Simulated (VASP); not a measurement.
# ScAu3 (Fm-3m) in VASP: single point with PBEsol

Aim: the single point of ScAu3 with PBEsol.

All numbers are computed with VASP 6.6.1; they aren't measurements. Logs are shortened: lines on timing, memory, paths and dates and some standing lists are left out, and cuts for length are marked.

**1. The cell of the first run**

It takes space group Fm-3m (No. 225, cubic). Conventional cell: a = 6.629 Å, b = 6.629 Å, c = 6.629 Å, α = 90.00°, β = 90.00°, γ = 90.00°. Within 3.8 Å of Sc (site symmetry m-3m) lie 14 Au at 2.87 to 3.31 Å. Within 3.8 Å of Au (site symmetry -43m) lie 4 Sc at 2.87 Å and 10 Au at 2.87 to 3.31 Å. Au (site symmetry m-3m) has 8 Au at 2.87 Å and 6 Sc at 3.31 Å within 3.8 Å.

**2. Single point, PBEsol**

Input file INCAR:

```
SYSTEM = ScAu3
ALGO     = Normal         ! electronic algorithm
EDIFF    = 1E-6           ! SCF threshold, eV
ENCUT    = 500            ! plane-wave cutoff, eV
GGA      = PS             ! functional
GGA_COMPAT= .FALSE.      
ISIF     = 2              ! what is computed and relaxed
ISMEAR   = 1              ! smearing method
LASPH    = .TRUE.         ! aspherical terms in the spheres
LCHARG   = .TRUE.         ! write CHGCAR
LELF     = .TRUE.         ! ELF
LREAL    = .FALSE.        ! projectors in reciprocal space
LVHAR    = .TRUE.       
LWAVE    = .FALSE.        ! write WAVECAR
NBANDS   = 30             ! bands
NELM     = 120            ! most SCF steps
PREC     = Accurate       ! precision mode
SIGMA    = 0.15           ! smearing width, eV
```

Input file KPOINTS:

```
k-points
0
G
  6 6 6
  0 0 0
```

Input file POSCAR:

```
ScAu3
1.0
    0.0000000000      3.3144905000      3.3144905000
    3.3144905000      0.0000000000      3.3144905000
    3.3144905000      3.3144905000      0.0000000000
Sc Au
1 3
Direct
    0.0000000000      0.0000000000      0.0000000000
    0.2500000000      0.2500000000      0.2500000000
    0.7500000000      0.7500000000      0.7500000000
    0.5000000000      0.5000000000      0.5000000000
```

Potentials or basis: VASP PAW PBE potentials, release 64 (Sc_sv, Au).

On the command line:

```bash
$ cat potpaw_PBE.64/Sc_sv/POTCAR potpaw_PBE.64/Au/POTCAR > POTCAR
$ mpirun -np 1 vasp_std > vasp.out
```

OUTCAR:

```text
SYSTEM = ScAu3
   EDIFF = 1E-6
   ENCUT = 500
   GGA = PS
   ISIF = 2
   ISMEAR = 1
   LASPH = .TRUE.
   LREAL = .FALSE.
   NELM = 120
   PREC = Accurate

 ion  position               nearest neighbor table
   1  0.000  0.000  0.000-   3 2.87   3 2.87   3 2.87   2 2.87   3 2.87   2 2.87   2 2.87   2 2.87
                             4 3.31   4 3.31   4 3.31   4 3.31   4 3.31   4 3.31
   2  0.250  0.250  0.250-   1 2.87   1 2.87   1 2.87   1 2.87   4 2.87   4 2.87   4 2.87   4 2.87
                             3 3.31   3 3.31   3 3.31   3 3.31   3 3.31   3 3.31
   3  0.750  0.750  0.750-   4 2.87   4 2.87   4 2.87   1 2.87   4 2.87   1 2.87   1 2.87   1 2.87
                             2 3.31   2 3.31   2 3.31   2 3.31   2 3.31   2 3.31
   4  0.500  0.500  0.500-   2 2.87   2 2.87   2 2.87   2 2.87   3 2.87   3 2.87   3 2.87   3 2.87
                             1 3.31   1 3.31   1 3.31   1 3.31   1 3.31   1 3.31

  LATTYP: Found a face centered cubic cell.
 ALAT       =     6.6289810000

  Lattice vectors:

 A1 = (   0.0000000000,   3.3144905000,   3.3144905000)
 A2 = (   3.3144905000,   0.0000000000,   3.3144905000)
 A3 = (   3.3144905000,   3.3144905000,   0.0000000000)

Analysis of symmetry for initial positions (statically):
=====================================================================
 Subroutine PRICEL returns:
 Original cell was already a primitive cell.

 Routine SETGRP: Setting up the symmetry group for a
 face centered cubic supercell.

 Subroutine GETGRP returns: Found 48 space group operations
 (whereof 48 operations were pure point group operations)
 out of a pool of 48 trial point group operations.

The static configuration has the point symmetry O_h .

Analysis of symmetry for dynamics (positions and initial velocities):
=====================================================================
 Subroutine PRICEL returns:
 Original cell was already a primitive cell.

 Routine SETGRP: Setting up the symmetry group for a
 face centered cubic supercell.

 Subroutine GETGRP returns: Found 48 space group operations
 (whereof 48 operations were pure point group operations)
 out of a pool of 48 trial point group operations.

The dynamic configuration has the point symmetry O_h .

 Subroutine INISYM returns: Found 48 space group operations
 (whereof 48 operations are pure point group operations),
 and found     1 'primitive' translations

----------------------------------------------------------------------------------------

                                     Primitive cell

  volume of cell :      72.8250

  direct lattice vectors                    reciprocal lattice vectors
     0.000000000  3.314490500  3.314490500    -0.150852748  0.150852748  0.150852748
     3.314490500  0.000000000  3.314490500     0.150852748 -0.150852748  0.150852748
     3.314490500  3.314490500  0.000000000     0.150852748  0.150852748 -0.150852748

  length of vectors
     4.687397417  4.687397417  4.687397417     0.261284624  0.261284624  0.261284624

  position of ions in fractional coordinates (direct lattice)
     0.000000000  0.000000000  0.000000000
     0.250000000  0.250000000  0.250000000
     0.750000000  0.750000000  0.750000000
     0.500000000  0.500000000  0.500000000

  ion indices of the primitive-cell ions
   primitive index   ion index
                 1           1
                 2           2
                 3           3
                 4           4

----------------------------------------------------------------------------------------

 KPOINTS: k-points

Automatic generation of k-mesh.
 Grid dimensions read from file:
 generate k-points for:    6    6    6

 Generating k-lattice:

  Cartesian coordinates                     Fractional coordinates (reciprocal lattice)
    -0.025142125  0.025142125  0.025142125     0.166666667  0.000000000  0.000000000
     0.025142125 -0.025142125  0.025142125     0.000000000  0.166666667  0.000000000
     0.025142125  0.025142125 -0.025142125     0.000000000  0.000000000  0.166666667

  Length of vectors
     0.043547437  0.043547437  0.043547437

  Shift w.r.t. Gamma in fractional coordinates (k-lattice)
     0.000000000  0.000000000  0.000000000

 Subroutine IBZKPT returns following result:
 ===========================================

 Found     16 irreducible k-points:

 Following reciprocal coordinates:
            Coordinates               Weight
  0.000000  0.000000  0.000000      1.000000
  0.166667  0.000000  0.000000      8.000000
  0.333333  0.000000  0.000000      8.000000
  0.500000  0.000000  0.000000      4.000000
  0.166667  0.166667  0.000000      6.000000
  0.333333  0.166667  0.000000     24.000000
[... 8 lines left out ...]
 -0.333333  0.333333  0.166667     24.000000
 -0.333333  0.500000  0.166667     12.000000
   k-points           NKPTS =     16   k-points in BZ     NKDIM =     16   number of bands    NBANDS=     30
   number of dos      NEDOS =    301   number of ions     NIONS =      4
   total plane-waves  NPLWV =  46656
   dimension x,y,z NGX =    36 NGY =   36 NGZ =   36
   dimension x,y,z NGXF=    72 NGYF=   72 NGZF=   72
   ions per type =               1   3
   NGX,Y,Z   is equivalent  to a cutoff of  12.77, 12.77, 12.77 a.u.
   NGXF,Y,Z  is equivalent  to a cutoff of  25.54, 25.54, 25.54 a.u.
 SYSTEM =  ScAu3
   PREC   = accura    normal or accurate (medium, high low for compatibility)
   ISTART =      0    job   : 0-new  1-cont  2-samecut
   ICHARG =      2    charge: 1-file 2-atom 10-const
   ISPIN  =      1    spin polarized calculation?
   LNONCOLLINEAR =      F non collinear calculations
   LSORBIT =      F    spin-orbit coupling
   LASPH  =      T    aspherical Exc in radial PAW
   ENCUT  =  500.0 eV  36.75 Ry    6.06 a.u.   8.55  8.55  8.55*2*pi/ulx,y,z
   NELM   =    120;   NELMIN=  2; NELMDL= -5     # of ELM steps
   EDIFF  = 0.1E-05   stopping-criterion for ELM
   LREAL  =      F    real-space projection
   EDIFFG = 0.1E-04   stopping-criterion for IOM
   NSW    =      0    number of steps for IOM
   IBRION =     -1    ionic relax: 0-MD 1-quasi-New 2-CG
   NFREE  =      0    steps in history (QN), initial steepest desc. (CG)
   ISIF   =      2    stress and relaxation
   ISYM   =      2    0-nonsym 1-usesym 2-fastsym
   POTIM  = 0.5000    time-step for ionic-motion
   TEBEG  =    0.0;   TEEND  =   0.0 temperature during run
   PSTRESS=    0.0 pullay stress
   NELECT =      44.0000    total number of electrons
   NUPDOWN=      -1.0000    fix difference up-down
   EMIN   =  10.00;   EMAX   =-10.00  energy-range for DOS
   EFERMI =   0.00;   METHOD = LEGACY
   ISMEAR =     1;   SIGMA  =   0.15  broadening in eV -4-tet -1-fermi 0-gaus
   EFERMI_NEDOS =   21; number of points for ismear=-14 and -15
   IALGO  =     38    algorithm
   IMIX   =      4    mixing-type and parameters
     AMIX     =   0.40;   BMIX     =  1.00
     AMIX_MAG =   1.60;   BMIX_MAG =  1.00
  volume/ion in A,a.u.               =      18.21       122.86
  Fermi-wavevector in a.u.,A,eV,Ry     =   1.383988  2.615358 26.060904  1.915422
  Thomas-Fermi vector in A             =   2.508534
   LORBIT       =      0    0 simple, 1 ext, 2 COOP (PROOUT), +10 PAW based schemes
   GGA     = PS    functional components
   LHFCALC =     F    Hartree Fock is set to
   AEXX    =    0.0000 exact exchange contribution
   IVDW    =     0    specifies the selected vdW correction
   LEPSILON=     F    determine dielectric tensor
   LRPA    =     F    only Hartree local field effects (RPA)
 non-spin polarized calculation
 Methfessel and Paxton  Order N= 1 SIGMA  =   0.15
  energy-cutoff  :      500.00
  volume of cell :       72.82
 maximum number of plane-waves:      1873
 NGX is ok and might be reduce to    36
   NGX = 17   NGY = 17   NGZ = 17

 number of electron      43.9999999 magnetization

 Free energy of the ion-electron system (eV)
  ---------------------------------------------------
  ext. energy  EPLUGINS =         0.00000000
  ---------------------------------------------------
  free energy    TOTEN  =       -20.77436637 eV

  energy without entropy =      -20.76873210  energy(sigma->0) =      -20.77248828

 E-fermi :   7.8925     XC(G=0): -12.1990

 val. band max:        7.8889386185   @ k =   0.5000   0.3333   0.0000
 cond. band min:       8.2087340095   @ k =   0.3333   0.1667   0.0000
 fundamental gap:      0.3197953910
 Fermi energy:         7.8924896404

 k-point     1 :       0.0000    0.0000    0.0000
  band No.  band energies     occupation
      1     -41.8561      2.00000
      2     -20.5673      2.00000
      3     -20.5673      2.00000
      4     -20.5673      2.00000
      5      -1.0023      2.00000
      6       1.6991      2.00000
[... 22 lines left out ...]
     29      13.8952      0.00000
     30      13.8952      0.00000

 k-point     2 :       0.1667    0.0000    0.0000
  band No.  band energies     occupation
      1     -41.8560      2.00000
      2     -20.5694      2.00000
      3     -20.5674      2.00000
      4     -20.5674      2.00000
      5      -0.6530      2.00000
      6       1.8604      2.00000
[... 22 lines left out ...]
     29      14.0406      0.00000
     30      14.0406      0.00000

 k-point     3 :       0.3333    0.0000    0.0000
  band No.  band energies     occupation
      1     -41.8557      2.00000
      2     -20.5735      2.00000
      3     -20.5676      2.00000
      4     -20.5676      2.00000
      5       0.2780      2.00000
      6       2.1873      2.00000
[... 22 lines left out ...]
     29      13.9408      0.00000
     30      13.9408      0.00000

 k-point     4 :       0.5000    0.0000    0.0000
  band No.  band energies     occupation
      1     -41.8555      2.00000
      2     -20.5755      2.00000
      3     -20.5677      2.00000
      4     -20.5677      2.00000
      5       1.1438      2.00000
      6       2.2463      2.00000
[... 22 lines left out ...]
     29      13.7349      0.00000
     30      14.2894      0.00000

 k-point     5 :       0.1667    0.1667    0.0000
  band No.  band energies     occupation
      1     -41.8559      2.00000
      2     -20.5701      2.00000
      3     -20.5674      2.00000
      4     -20.5674      2.00000
      5      -0.5370      2.00000
      6       1.8811      2.00000
[... 22 lines left out ...]
     29      13.0021      0.00000
     30      13.7553      0.00000
[... 262 lines left out ...]
     29      12.9784      0.00000
     30      13.1897      0.00000

 k-point    14 :       0.5000    0.3333    0.1667
  band No.  band energies     occupation
      1     -41.8555      2.00000
      2     -20.5737      2.00000
      3     -20.5693      2.00000
      4     -20.5678      2.00000
      5       0.9003      2.00000
      6       1.8626      2.00000
[... 22 lines left out ...]
     29      13.6722      0.00000
     30      14.0659      0.00000

 k-point    15 :      -0.3333    0.3333    0.1667
  band No.  band energies     occupation
      1     -41.8554      2.00000
      2     -20.5731      2.00000
      3     -20.5710      2.00000
      4     -20.5679      2.00000
      5       1.3896      2.00000
      6       1.6771      2.00000
[... 22 lines left out ...]
     29      13.7803      0.00000
     30      14.9548      0.00000

 k-point    16 :      -0.3333    0.5000    0.1667
  band No.  band energies     occupation
      1     -41.8553      2.00000
      2     -20.5743      2.00000
      3     -20.5699      2.00000
      4     -20.5680      2.00000
      5       1.4956      2.00000
      6       1.5415      2.00000
[... 22 lines left out ...]
     29      13.9811      0.00000
     30      14.4043      0.00000

------------------------ aborting loop because EDIFF is reached ----------------------------------------

  FORCE on cell =-STRESS in cart. coord.  units (eV):
  Direction    XX          YY          ZZ          XY          YZ          ZX
  --------------------------------------------------------------------------------------
  -------------------------------------------------------------------------------------
  Total       -1.8903121     -1.8903121     -1.8903121      0.0000000      0.0000000      0.0000000
  in kB      -41.5875911    -41.5875911    -41.5875911      0.0000000      0.0000000      0.0000000
  external PRESSURE =     -41.5875911 kB  Pullay stress =       0.0000000 kB

 VOLUME and BASIS-vectors are now :
 -----------------------------------------------------------------------------
  energy-cutoff  :      500.00
  volume of cell :       72.82
      direct lattice vectors                 reciprocal lattice vectors
     0.000000000  3.314490500  3.314490500    -0.150852748  0.150852748  0.150852748
     3.314490500  0.000000000  3.314490500     0.150852748 -0.150852748  0.150852748
     3.314490500  3.314490500  0.000000000     0.150852748  0.150852748 -0.150852748

 POSITION                                       TOTAL-FORCE (eV/Angst)
 -----------------------------------------------------------------------------------
      0.00000      0.00000      0.00000         0.000000      0.000000      0.000000
      1.65725      1.65725      1.65725         0.000000     -0.000000     -0.000000
      4.97174      4.97174      4.97174        -0.000000     -0.000000      0.000000
      3.31449      3.31449      3.31449         0.000000      0.000000      0.000000
 -----------------------------------------------------------------------------------
    total drift:                                0.000000      0.000000      0.000000

  FREE ENERGIE OF THE ION-ELECTRON SYSTEM (eV)
  ---------------------------------------------------
  free  energy   TOTEN  =       -20.7743663673 eV

  energy  without entropy=      -20.7687320988  energy(sigma->0) =      -20.77248828
```

Wall time 61 s (1 thread of Intel Xeon Platinum 8259CL at 2.50GHz (Skylake/Cascade Lake), shared host); peak memory 0.21 GiB.

Results:

| Item | Value |
| --- | --- |
| Free energy | -20.7744 eV |
| Pressure | -4.2 GPa |
| Band gap on the k mesh | zero (bands 22 and 23 overlap by 2.27 eV) |

Levels at points of the mesh, in eV from the Fermi level:
```csv
k point,band 18,band 19,band 20,band 21,band 22,band 23,band 24,band 25,band 26,band 27
"(0.00, 0.00, 0.00)",-3.02,-2.97,-2.97,1.13,1.13,1.13,2.17,2.42,2.42,4.72
"(0.50, 0.00, 0.00)",-3.15,-2.74,-2.74,-2.08,0.65,0.65,1.98,2.04,2.04,3.20
"(0.50, 0.50, 0.00)",-2.85,-2.85,-2.29,-2.22,-0.31,-0.31,-0.20,2.04,2.22,2.22
```

Caveat: the cell stands under tension; the PAW data sets were made with another functional, which shifts forces and pressure a little; spin-orbit coupling is left out, which moves the levels of the heavy elements.

The gap in the log of VASP goes by the Fermi energy; the results here count the filled bands.